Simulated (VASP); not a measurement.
# ZrPbO3 (Pmmm) in VASP: further runs, part 2 of 2

VASP 6.6.1. The steps go on from the part before.

## 3. Single point, r2SCAN (strain +0.0150 x Voigt [1, -1, 0, 0, 0, 0])

POSCAR

```
ZrPbO3
1.0
    4.2219436909      0.0000000000      0.0000000000
    0.0000000000      4.0971571779      0.0000000000
    0.0000000000      0.0000000000      4.1595504344
Zr Pb O
1 1 3
Direct
    0.0000000000      0.0000000000      0.0000000000
    0.5000000000      0.5000000000      0.5000000000
    0.5000000000      0.0000000000      0.0000000000
    0.0000000000      0.0000000000      0.5000000000
    0.0000000000      0.5000000000      0.0000000000
```

INCAR.step1

```
SYSTEM = ZrPbO3
PREC = Accurate
ENCUT = 520
ISMEAR = 0
SIGMA = 0.05
LREAL = .False.
LASPH = .True.
NELM = 80
NBANDS = 30
GGA = PE
ALGO = Normal
EDIFF = 1E-4
LWAVE = .True.
LCHARG = .False.
```

INCAR.step2

```
SYSTEM = ZrPbO3
PREC = Accurate
ENCUT = 520
EDIFF = 1E-6
ISMEAR = 0
SIGMA = 0.05
LREAL = .False.
LASPH = .True.
NELM = 80
ALGO = Normal
ISIF = 2
LWAVE = .False.
LCHARG = .True.
METAGGA = R2SCAN
LMIXTAU = .True.
LELF = .True.
LVHAR = .True.
NBANDS = 30
ISTART = 1
```

KPOINTS

```
Automatic mesh
0
Gamma
  6 6 6
  0 0 0
```

Potentials or basis: VASP PAW PBE potentials, release 64 (Zr_sv, Pb_d, O).

Command:

```bash
> cat potpaw_PBE.64/Zr_sv/POTCAR potpaw_PBE.64/Pb_d/POTCAR potpaw_PBE.64/O/POTCAR > POTCAR
> cp INCAR.step1 INCAR
> mpirun -np 1 vasp_std > vasp.out
> cp INCAR.step2 INCAR
> mpirun -np 1 vasp_std > vasp.out
```

Wall time 8.3 min (1 thread of Intel Xeon 8259CL, shared host); peak memory 0.27 GiB.

Results (log left out):

```yaml
Free_energy: -110.3375 eV
Pressure: 0.5 GPa
Band_gap_on_the_k_mesh: 2.71 eV (least direct gap 2.73 eV)
```

Stress tensor (GPa, compression positive):
```
-2.96  0.00  0.00
 0.00  4.10  0.00
 0.00  0.00  0.28
```

Levels at points of the mesh, in eV from the valence-band top:
```csv
k point,band 19,band 20,band 21,band 22,band 23,band 24,band 25,band 26
"(0.00, 0.00, 0.00)",-1.03,-0.54,-0.49,-0.43,4.16,4.20,4.24,6.80
"(0.50, 0.00, 0.00)",-1.31,-0.52,-0.47,-0.14,2.89,4.27,5.47,5.54
"(0.00, 0.50, 0.00)",-1.29,-0.57,-0.53,-0.01,2.71,4.22,5.50,5.57
"(0.50, 0.50, 0.00)",-1.97,-1.64,-0.87,-0.03,4.77,4.79,4.93,6.19
"(0.00, 0.00, 0.50)",-1.31,-0.57,-0.47,-0.07,2.81,4.25,5.46,5.61
"(0.50, 0.00, 0.50)",-1.94,-1.47,-0.78,-0.07,4.74,4.81,4.93,6.20
"(0.00, 0.50, 0.50)",-2.11,-1.79,-0.96,0.00,4.66,4.89,4.98,6.36
"(0.50, 0.50, 0.50)",-3.55,-0.10,-0.08,-0.03,6.09,6.12,6.13,7.58
```

Caveat: the cell differs from its parent crystal (strain +0.0150 x Voigt [1, -1, 0, 0, 0, 0]); the PAW data sets were made with another functional, which shifts forces and pressure a little; spin-orbit coupling is left out, which moves the levels of the heavy elements. A k mesh can miss the band edges.

## 4. Single point, r2SCAN (strain +0.0225 x Voigt [1, -1, 0, 0, 0, 0])

POSCAR, as its differences from that of step 3:

```diff
@@ -2,4 +2,4 @@
 1.0
-    4.2219436909      0.0000000000      0.0000000000
-    0.0000000000      4.0971571779      0.0000000000
+    4.2531403192      0.0000000000      0.0000000000
+    0.0000000000      4.0659605496      0.0000000000
     0.0000000000      0.0000000000      4.1595504344
```

INCAR.step1

```
SYSTEM = ZrPbO3
  ALGO = Normal
  EDIFF = 1E-4
  ENCUT = 520
  GGA = PE
  ISMEAR = 0
  LASPH = .TRUE.
  LCHARG = .FALSE.
  LREAL = .FALSE.
  LWAVE = .TRUE.
  NBANDS = 30
  NELM = 80
  PREC = Accurate
  SIGMA = 0.05
```

INCAR.step2

```
SYSTEM = ZrPbO3
  ALGO = Normal
  EDIFF = 1E-7
  ENCUT = 520
  ISIF = 2
  ISMEAR = 0
  ISTART = 1
  LASPH = .TRUE.
  LCHARG = .FALSE.
  LMIXTAU = .TRUE.
  LREAL = .FALSE.
  LWAVE = .FALSE.
  METAGGA = R2SCAN
  NBANDS = 30
  NELM = 80
  PREC = Accurate
  SIGMA = 0.05
```

KPOINTS

```
k-points
0
G
  6 6 6
  0 0 0
```

Potentials or basis: VASP PAW PBE potentials, release 64 (Zr_sv, Pb_d, O).

Command:

```bash
> cat potpaw_PBE.64/Zr_sv/POTCAR potpaw_PBE.64/Pb_d/POTCAR potpaw_PBE.64/O/POTCAR > POTCAR
> cp INCAR.step1 INCAR
> mpirun -np 1 vasp_std > vasp.out
> cp INCAR.step2 INCAR
> mpirun -np 1 vasp_std > vasp.out
```

OUTCAR:

```text
SYSTEM = ZrPbO3
   EDIFF = 1E-7
   ENCUT = 520
   ISIF = 2
   ISMEAR = 0
   ISTART = 1
   LASPH = .TRUE.
   LREAL = .FALSE.
   METAGGA = R2SCAN
   NELM = 80
   PREC = Accurate

 ion  position               nearest neighbor table
   1  0.000  0.000  0.000-   5 2.03   5 2.03   4 2.08   4 2.08   3 2.13   3 2.13   2 3.60   2 3.60
                             2 3.60   2 3.60   2 3.60   2 3.60   2 3.60   2 3.60
   2  0.500  0.500  0.500-   3 2.91   3 2.91   3 2.91   3 2.91   4 2.94   4 2.94   4 2.94   4 2.94
                             5 2.97   5 2.97   5 2.97   5 2.97   1 3.60   1 3.60   1 3.60   1 3.60
   3  0.500  0.000  0.000-   1 2.13   1 2.13   2 2.91   2 2.91   2 2.91   2 2.91
   4  0.000  0.000  0.500-   1 2.08   1 2.08   2 2.94   2 2.94   2 2.94   2 2.94
   5  0.000  0.500  0.000-   1 2.03   1 2.03   2 2.97   2 2.97   2 2.97   2 2.97

  LATTYP: Found a simple orthorhombic cell.
 ALAT       =     4.0659605496
 B/A-ratio  =     1.0230179028
 C/A-ratio  =     1.0460358056

  Lattice vectors:

 A1 = (   0.0000000000,   4.0659605496,   0.0000000000)
 A2 = (   0.0000000000,   0.0000000000,   4.1595504344)
 A3 = (   4.2531403192,   0.0000000000,   0.0000000000)

[... 177 lines left out ...]
  free energy    TOTEN  =      -110.30752111 eV

  energy without entropy =     -110.30752111  energy(sigma->0) =     -110.30752111

 E-fermi :   5.5528     XC(G=0): -11.5826

 val. band max:        5.1913414901   @ k =   0.0000   0.5000   0.0000
 cond. band min:       7.8389012310   @ k =   0.0000   0.5000   0.0000
 fundamental gap:      2.6475597409
 Fermi energy:         5.5528187348

 k-point     1 :       0.0000    0.0000    0.0000
  band No.  band energies     occupation
      1     -43.2953      2.00000
      2     -20.7973      2.00000
      3     -20.7522      2.00000
      4     -20.7249      2.00000
      5     -12.6239      2.00000
      6     -12.2347      2.00000
[... 781 lines left out ...]
     29      14.8590      0.00000
     30      16.4459      0.00000

 [... further k-points ...]
[... 5 lines left out ...]
  --------------------------------------------------------------------------------------
  -------------------------------------------------------------------------------------
  Total       -1.9578098      2.8266371      0.1405950      0.0000000      0.0000000      0.0000000
  in kB      -43.6075634     62.9595141      3.1315631      0.0000000      0.0000000      0.0000000
  external PRESSURE =       7.4945046 kB  Pullay stress =       0.0000000 kB

 VOLUME and BASIS-vectors are now :
 -----------------------------------------------------------------------------
  energy-cutoff  :      520.00
  volume of cell :       71.93
      direct lattice vectors                 reciprocal lattice vectors
     4.253140319  0.000000000  0.000000000     0.235120388  0.000000000  0.000000000
     0.000000000  4.065960550  0.000000000     0.000000000  0.245944344  0.000000000
     0.000000000  0.000000000  4.159550434     0.000000000  0.000000000  0.240410596

 POSITION                                       TOTAL-FORCE (eV/Angst)
 -----------------------------------------------------------------------------------
      0.00000      0.00000      0.00000         0.000000      0.000000      0.000000
      2.12657      2.03298      2.07978         0.000000      0.000000      0.000000
      2.12657      0.00000      0.00000         0.000000      0.000000      0.000000
      0.00000      0.00000      2.07978         0.000000      0.000000      0.000000
      0.00000      2.03298      0.00000         0.000000      0.000000      0.000000
 -----------------------------------------------------------------------------------
    total drift:                                0.000000      0.000000     -0.000000

  FREE ENERGIE OF THE ION-ELECTRON SYSTEM (eV)
  ---------------------------------------------------
  free  energy   TOTEN  =      -110.3075211079 eV

  energy  without entropy=     -110.3075211079  energy(sigma->0) =     -110.30752111
```

Wall time 9.6 min (1 thread of Intel Xeon 8259CL, shared host); peak memory 0.27 GiB.

Results:

| Item | Value |
| --- | --- |
| Free energy | -110.3075 eV |
| Pressure | 0.7 GPa |
| Band gap on the k mesh | 2.65 eV |

Caveat: the cell differs from its parent crystal (strain +0.0225 x Voigt [1, -1, 0, 0, 0, 0]); the PAW data sets were made with another functional, which shifts forces and pressure a little; spin-orbit coupling is left out, which moves the levels of the heavy elements.

## 5. Single point, r2SCAN (strain +0.0075 x Voigt [1, -1, 0, 0, 0, 0])

POSCAR, as its differences from that of step 4:

```diff
@@ -2,4 +2,4 @@
 1.0
-    4.2531403192      0.0000000000      0.0000000000
-    0.0000000000      4.0659605496      0.0000000000
+    4.1907470627      0.0000000000      0.0000000000
+    0.0000000000      4.1283538061      0.0000000000
     0.0000000000      0.0000000000      4.1595504344
```

INCAR.step1

```
ALGO     = Normal         # electronic algorithm
EDIFF    = 1E-4           # SCF threshold, eV
ENCUT    = 520            # plane-wave cutoff, eV
GGA      = PE             # functional
ISMEAR   = 0              # smearing method
LASPH    = True           # aspherical terms in the spheres
LCHARG   = False          # write CHGCAR
LREAL    = False          # projectors in reciprocal space
LWAVE    = True           # write WAVECAR
NBANDS   = 30             # bands
NELM     = 60             # most SCF steps
PREC     = Accurate       # precision mode
SIGMA    = 0.05           # smearing width, eV
```

INCAR.step2

```
ALGO     = Normal         # electronic algorithm
EDIFF    = 1E-6           # SCF threshold, eV
ENCUT    = 520            # plane-wave cutoff, eV
ISIF     = 2              # what is computed and relaxed
ISMEAR   = 0              # smearing method
ISTART   = 1            
LASPH    = True           # aspherical terms in the spheres
LCHARG   = False          # write CHGCAR
LMIXTAU  = True         
LREAL    = False          # projectors in reciprocal space
LWAVE    = False          # write WAVECAR
METAGGA  = R2SCAN         # meta-GGA
NBANDS   = 30             # bands
NELM     = 60             # most SCF steps
PREC     = Accurate       # precision mode
SIGMA    = 0.05           # smearing width, eV
```

KPOINTS

```
k-points
0
Gamma
  6 6 6
```

Command:

```bash
> cat potpaw_PBE.64/Zr_sv/POTCAR potpaw_PBE.64/Pb_d/POTCAR potpaw_PBE.64/O/POTCAR > POTCAR
> cp INCAR.step1 INCAR
> mpirun -np 1 vasp_std > vasp.out
> cp INCAR.step2 INCAR
> mpirun -np 1 vasp_std > vasp.out
```

Run time: 7.3 min. Hardware: 1 thread of Intel Xeon 8259CL, shared host; peak memory 0.28 GiB.

It converged, with:

```
Free energy            : -110.3553 eV
Pressure               : 0.3 GPa
Band gap on the k mesh : 2.78 eV (least direct gap 2.81 eV)
```

Stress tensor (GPa, compression positive):
```
-1.42  0.00  0.00
 0.00  2.09  0.00
 0.00  0.00  0.26
```

Levels at points of the mesh, in eV from the valence-band top:
| k point | band 18 | band 19 | band 20 | band 21 | band 22 | band 23 | band 24 | band 25 | band 26 | band 27 |
| --- | --- | --- | --- | --- | --- | --- | --- | --- | --- | --- |
| (0.00, 0.00, 0.00) | -1.05 | -1.03 | -0.50 | -0.47 | -0.44 | 4.20 | 4.21 | 4.23 | 6.87 | 6.93 |
| (0.50, 0.00, 0.00) | -1.56 | -1.29 | -0.51 | -0.48 | -0.09 | 2.87 | 4.28 | 5.52 | 5.56 | 7.06 |
| (0.00, 0.50, 0.00) | -1.57 | -1.28 | -0.53 | -0.51 | -0.03 | 2.78 | 4.25 | 5.54 | 5.57 | 7.11 |
| (0.50, 0.50, 0.00) | -2.11 | -2.01 | -1.61 | -0.86 | -0.02 | 4.81 | 4.83 | 4.91 | 6.30 | 6.49 |
| (0.00, 0.00, 0.50) | -1.54 | -1.28 | -0.53 | -0.48 | -0.06 | 2.82 | 4.26 | 5.52 | 5.59 | 7.08 |
| (0.50, 0.00, 0.50) | -2.04 | -1.99 | -1.53 | -0.81 | -0.03 | 4.81 | 4.85 | 4.87 | 6.30 | 6.40 |
| (0.00, 0.50, 0.50) | -2.13 | -2.08 | -1.69 | -0.90 | 0.00 | 4.74 | 4.89 | 4.93 | 6.38 | 6.48 |
| (0.50, 0.50, 0.50) | -3.94 | -3.55 | -0.06 | -0.05 | -0.02 | 6.12 | 6.13 | 6.14 | 7.66 | 7.73 |

Caveat: the cell differs from its parent crystal (strain +0.0075 x Voigt [1, -1, 0, 0, 0, 0]); the PAW data sets were made with another functional, which shifts forces and pressure a little; spin-orbit coupling is left out, which moves the levels of the heavy elements.

## 6. The runs side by side

| cell | gap on the mesh (eV) | pressure (GPa) |
| --- | --- | --- |
| a = 4.035, b = 4.284, c = 4.160 Å, 5 atoms | 2.57 | 1.2 |
| a = 4.222, b = 4.097, c = 4.160 Å, 5 atoms | 2.71 | 0.5 |
| a = 4.253, b = 4.066, c = 4.160 Å, 5 atoms | 2.65 | 0.7 |
| a = 4.191, b = 4.128, c = 4.160 Å, 5 atoms | 2.78 | 0.3 |

Alike in all rows: task single point; level r2SCAN; potentials or basis VASP PAW PBE potentials, release 64 (Zr_sv, Pb_d, O); no spin polarisation; k mesh 6 × 6 × 6; cutoff (eV) 520; smearing gaussian 0.05 eV.

Caveats: the PAW data sets were made with another functional, which shifts forces and pressure a little; spin-orbit coupling is left out, which moves the levels of the heavy elements.

Absolute energies hang on the potentials; compare differences alone.
